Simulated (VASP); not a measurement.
# TiNi: input slips in a relaxation and what they do, part 2 of 2

Aim: see how common mistakes in a VASP relaxation show up, on TiNi. The starting structure is a computed structure from the Materials Project.

VASP 6.6.1.

Results so far: reference 13.08 Å³ an atom; the cell held fixed (ISIF = 2) 13.34 Å³ an atom.

### Step 5. Relaxation with a cutoff far too low

Level of this step: PBEsol, spin-polarised from a ferromagnetic start; plane waves and PAW (Ni, Ti_sv) (VASP).

A slip made on purpose: a cutoff far too low. Against step 2 the input has PREC = Normal and ENCUT = 150 (also changed: NELM).

INCAR reads:

```
SYSTEM = TiNi
PREC = Normal
ENCUT = 150
EDIFF = 1E-06
NELM = 60
ISMEAR = 1
SIGMA = 0.1
LREAL = .FALSE.
ALGO = Normal
GGA = PS
NBANDS = 18
ISPIN = 2
MAGMOM = 1 1
LMAXMIX = 4
LORBIT = 11
LWAVE = .FALSE.
LCHARG = .FALSE.
KPAR = 2
IBRION = 2
NSW = 50
ISIF = 3
EDIFFG = -0.01
```

POSCAR reads:

```
TiNi
1.0
    2.9880661300      0.0000000000      0.0000000000
    0.0000000000      2.9880661300      0.0000000000
    0.0000000000      0.0000000000      2.9880661300
Ni Ti
1 1
Direct
    0.0000000000      0.0000000000      0.0000000000
    0.5000000000      0.5000000000      0.5000000000
```

KPOINTS reads:

```
Automatic mesh
0
Gamma
10 10 10
0 0 0
```

PAW data sets: Ni and Ti_sv (PBE family, release 64).

Launch:

```
> mpirun -np 2 vasp_std
```

Output:

```text
[... set-up lines as in an earlier step ...]
 entering main loop
       N       E                     dE             d eps       ncg     rms          rms(c)
DAV:   1     0.677802898646E+02    0.67780E+02   -0.57938E+03  4444   0.616E+02
DAV:   2    -0.140155523966E+02   -0.81796E+02   -0.79526E+02  4504   0.181E+02
DAV:   3    -0.174656077972E+02   -0.34501E+01   -0.34373E+01  4732   0.340E+01
DAV:   4    -0.175563135661E+02   -0.90706E-01   -0.90684E-01  4324   0.422E+00
[...]
DAV:  13    -0.952001613463E+01    0.31099E-04   -0.19426E-04  4302   0.966E-02    0.254E-02
DAV:  14    -0.952001378407E+01    0.23506E-05   -0.26942E-05  4218   0.428E-02    0.884E-03
DAV:  15    -0.952001464459E+01   -0.86052E-06   -0.50070E-06  3298   0.169E-02
   1 F= -.95200146E+01 E0= -.95197294E+01  d E =-.952001E+01  mag=     0.0021
[...]
-----------------------------------------------------------------------------
|                                                                             |
|     EEEEEEE  RRRRRR   RRRRRR   OOOOOOO  RRRRRR      ###     ###     ###     |
[...]
|     E        R   R    R   R    O     O  R   R                               |
|     E        R    R   R    R   O     O  R    R      ###     ###     ###     |
|     EEEEEEE  R     R  R     R  OOOOOOO  R     R     ###     ###     ###     |
|                                                                             |
|     Orbital orthonormalization failed in the inversion of matrix            |
|     LAPACK: Routine ZPOTRF failed! kpoint: 1 spin: 1                        |
|                                                                             |
|     Possible solutions for this issue are:                                  |
|     - Please check whether the atoms are too close to each other.           |
|     - Decreasing POTIM might help during relaxations or MDs.                |
|     - Deleting CHGCAR or WAVECAR if incompatible with the structure.        |
|     - Try calculating without symmetrizing (ISYM = 0 or ISYM = -1).         |
|     - As last resort: using a different PAW for some of the atoms.          |
|                                                                             |
|       ---->  I REFUSE TO CONTINUE WITH THIS SICK JOB ... BYE!!! <----       |
|                                                                             |
 -----------------------------------------------------------------------------

1
1
```

Run time: 5.8 s. Hardware: 2 MPI ranks of AMD EPYC 7R43, shared host.

VASP stopped with this message: “Orbital orthonormalization failed in the inversion of matrix LAPACK: Routine ZPOTRF failed! kpoint: 1 spin: 1”.

### Step 6. Relaxation with too few ionic steps

A slip made on purpose: too few ionic steps. Against step 2 the input has NSW = 2 (also changed: NELM).

INCAR: that of step 5 with these lines changed.

```diff
@@ -1,4 +1,4 @@
 SYSTEM = TiNi
-PREC = Normal
-ENCUT = 150
+PREC = Accurate
+ENCUT = 450
 EDIFF = 1E-06
@@ -19,3 +19,3 @@
 IBRION = 2
-NSW = 50
+NSW = 2
 ISIF = 3
```

POSCAR is that of step 5.

KPOINTS is that of step 5.

Launch:

```
> mpirun -np 2 vasp_std
```

Output:

```text
[... set-up lines as in an earlier step ...]
 entering main loop
       N       E                     dE             d eps       ncg     rms          rms(c)
[... 15 cycles as in an earlier step ...]
   1 F= -.15204967E+02 E0= -.15204850E+02  d E =-.152050E+02  mag=    -0.0010
[...]
N       E                     dE             d eps       ncg     rms          rms(c)
[... 11 cycles as in an earlier step ...]
   2 F= -.15199743E+02 E0= -.15199660E+02  d E =0.522342E-02  mag=    -0.0000
 trial-energy change:    0.005223  1 .order    0.004107   -0.031046    0.039260
 step:   0.4184(harm=  0.4416)  dis= 0.00000  next Energy=   -15.211380 (dE=-0.641E-02)
```

The job ended after 40 s (2 MPI ranks; peak memory 0.29 GiB).

From OUTCAR (step 6):

```text
  Total        0.8282925      0.8282925      0.8282925      0.0000000     -0.0000000      0.0000000
  in kB       52.1762630     52.1762630     52.1762630      0.0000000     -0.0000000      0.0000000
  external PRESSURE =      52.1762630 kB  Pullay stress =       0.0000000 kB

 POSITION                                       TOTAL-FORCE (eV/Angst)
 -----------------------------------------------------------------------------------
      0.00000      0.00000      0.00000         0.000000      0.000000      0.000000
      1.47043      1.47043      1.47043        -0.000000     -0.000000      0.000000
 -----------------------------------------------------------------------------------
    total drift:                                0.000000      0.000000     -0.000000

  FREE ENERGIE OF THE ION-ELECTRON SYSTEM (eV)
  ---------------------------------------------------
  free  energy   TOTEN  =       -15.1997431735 eV

  energy  without entropy=      -15.1994945878  energy(sigma->0) =      -15.19966031

 magnetization (x)
# of ion       s       p       d       tot
------------------------------------------
    1       -0.000  -0.000  -0.000  -0.000
    2       -0.000   0.000  -0.000  -0.000
--------------------------------------------------
tot         -0.000  -0.000  -0.000  -0.000

[... 1 part as in an earlier step ...]

[... 2 further parts left out ...]
[key lines of the parts left out:]
E-fermi :  10.1295
```

The relaxation used up its 2 ionic steps (NSW) before forces and stress met EDIFFG.

### Step 7. Relaxation with spin polarisation switched off

A slip made on purpose: spin polarisation switched off. Against step 2 the input has no ISPIN and no MAGMOM (also changed: NBANDS and LMAXMIX).

INCAR reads:

```
SYSTEM = TiNi
PREC = Accurate
ENCUT = 450
EDIFF = 1E-06
NELM = 100
ISMEAR = 1
SIGMA = 0.1
LREAL = .FALSE.
ALGO = Normal
GGA = PS
NBANDS = 17
LORBIT = 11
LWAVE = .FALSE.
LCHARG = .FALSE.
KPAR = 2
IBRION = 2
NSW = 50
ISIF = 3
EDIFFG = -0.01
```

POSCAR is that of step 6.

KPOINTS is that of step 6.

Launch:

```
> mpirun -np 2 vasp_std
```

Output:

```text
[... set-up lines as in an earlier step ...]
 entering main loop
       N       E                     dE             d eps       ncg     rms          rms(c)
DAV:   1     0.157098487916E+03    0.15710E+03   -0.10269E+04  1944   0.154E+03
DAV:   2    -0.430669996383E+01   -0.16141E+03   -0.15776E+03  1968   0.353E+02
DAV:   3    -0.173777880200E+02   -0.13071E+02   -0.12926E+02  2963   0.959E+01
DAV:   4    -0.178636715259E+02   -0.48588E+00   -0.48414E+00  2380   0.153E+01
[...]
DAV:  13    -0.152049688640E+02    0.18296E-04   -0.69552E-05  2025   0.729E-02    0.218E-02
DAV:  14    -0.152049656425E+02    0.32215E-05   -0.13308E-05  2414   0.347E-02    0.683E-03
DAV:  15    -0.152049650879E+02    0.55464E-06   -0.19334E-06  1228   0.200E-02
   1 F= -.15204965E+02 E0= -.15204847E+02  d E =-.152050E+02
[...]
N       E                     dE             d eps       ncg     rms          rms(c)
DAV:   1    -0.159059042318E+02   -0.70094E+00   -0.11384E+01  2134   0.476E+01    0.801E+00
[...]
2 F= -.15203737E+02 E0= -.15203645E+02  d E =0.122772E-02
 trial-energy change:    0.001228  1 .order    0.001728   -0.024443    0.027898
 step:   0.4813(harm=  0.4670)  dis= 0.00000  next Energy=   -15.210903 (dE=-0.594E-02)
[...]
N       E                     dE             d eps       ncg     rms          rms(c)
DAV:   1    -0.154028853263E+02   -0.19915E+00   -0.31104E+00  2100   0.258E+01    0.408E+00
DAV:   2    -0.157122036504E+02   -0.30932E+00   -0.37123E+00  2073   0.269E+01    0.840E+00
DAV:   3    -0.152276348910E+02    0.48457E+00   -0.31618E+00  2496   0.222E+01    0.142E+00
DAV:   4    -0.152119247148E+02    0.15710E-01   -0.49517E-02  2573   0.253E+00    0.683E-01
DAV:   5    -0.152099467331E+02    0.19780E-02   -0.11083E-02  2876   0.847E-01    0.312E-01
DAV:   6    -0.152108871188E+02   -0.94039E-03   -0.15736E-03  2571   0.281E-01    0.215E-01
DAV:   7    -0.152108683098E+02    0.18809E-04   -0.15310E-03  2876   0.410E-01    0.269E-02
DAV:   8    -0.152108776422E+02   -0.93324E-05   -0.62889E-05  2176   0.651E-02    0.631E-03
DAV:   9    -0.152108779377E+02   -0.29549E-06   -0.31370E-06  2380   0.150E-02
   3 F= -.15210878E+02 E0= -.15210762E+02  d E =-.591285E-02
[...]
reached required accuracy - stopping structural energy minimisation
```

Wall time 27 s (2 MPI ranks); peak memory 0.24 GiB.

From OUTCAR (step 7):

```text
  Total       -0.0008019     -0.0008019     -0.0008019      0.0000000      0.0000000      0.0000000
  in kB       -0.0491469     -0.0491469     -0.0491469      0.0000000      0.0000000      0.0000000
  external PRESSURE =      -0.0491469 kB  Pullay stress =       0.0000000 kB

 POSITION                                       TOTAL-FORCE (eV/Angst)
 -----------------------------------------------------------------------------------
      0.00000      0.00000      0.00000        -0.000000     -0.000000      0.000000
      1.48395      1.48395      1.48395         0.000000      0.000000      0.000000
 -----------------------------------------------------------------------------------
    total drift:                                0.000000      0.000000     -0.000000

  FREE ENERGIE OF THE ION-ELECTRON SYSTEM (eV)
  ---------------------------------------------------
  free  energy   TOTEN  =       -15.2108779377 eV

  energy  without entropy=      -15.2105303412  energy(sigma->0) =      -15.21076207

[... 1 part as in an earlier step ...]

[... 3 further parts left out ...]
[key lines of the parts left out:]
E-fermi :   9.7668
```

With spin polarisation switched off the cell ends at 13.071 Å³ an atom, -0.04 % from the reference.

### Step 8. All runs side by side

```csv
run,ended,volume (Å³/atom),change (%),pressure left (GPa),core minutes
reference,converged,13.077,-,-0.12,2.4
too few electronic steps,stopped by VASP,-,-,-,0.3
the cell held fixed (ISIF = 2),converged,13.34,2.01,-3.93,0.8
a cutoff far too low,stopped by VASP,-,-,-,0.193
too few ionic steps,not converged,-,-,-,1.33
spin polarisation switched off,converged,13.071,-0.04,0.0,0.9
```

Core minutes are wall time times ranks, summed over the relaxations behind a row (those for a bulk modulus apart), on shared hosts.

### Step 9. Outcome

| Quantity | Value |
| --- | --- |
| volume of the reference | 13.08 Å³/atom |
| volume against the reference, the cell held fixed (ISIF = 2) | +2.01 % |
| volume against the reference, spin polarisation switched off | -0.04 % |
| run with too few electronic steps | stopped by VASP |
| run with a cutoff far too low | stopped by VASP |
| run with too few ionic steps | not converged |

**Reading.** VASP stopped by itself in the runs with too few electronic steps and a cutoff far too low. The run with too few ionic steps didn't converge. Finished, but with signs in the output that stand out against the reference: the cell held fixed (ISIF = 2), with the volume kept at the input's, +2.0 % from the reference (signs: a stress of up to 3.9 GPa). Little came of spin polarisation switched off in this material. The reference holds hardly any moment itself, so leaving spin out changes little against it; other magnetic starts weren't tried. Further runs on this material are not shown.

[Lines on the potential files, build, host, timing and source positions are cut from VASP's logs without a mark.]

[Logs are printed without paths, hosts, clocks, repeated set-up lines and the standing remarks that a program may print on its own settings, such as how far it seeks lower states.]

[Hosts, paths, dates, database ids (printed as entryN), source tags and the programs' standing remarks are cut or masked in the printed files.]
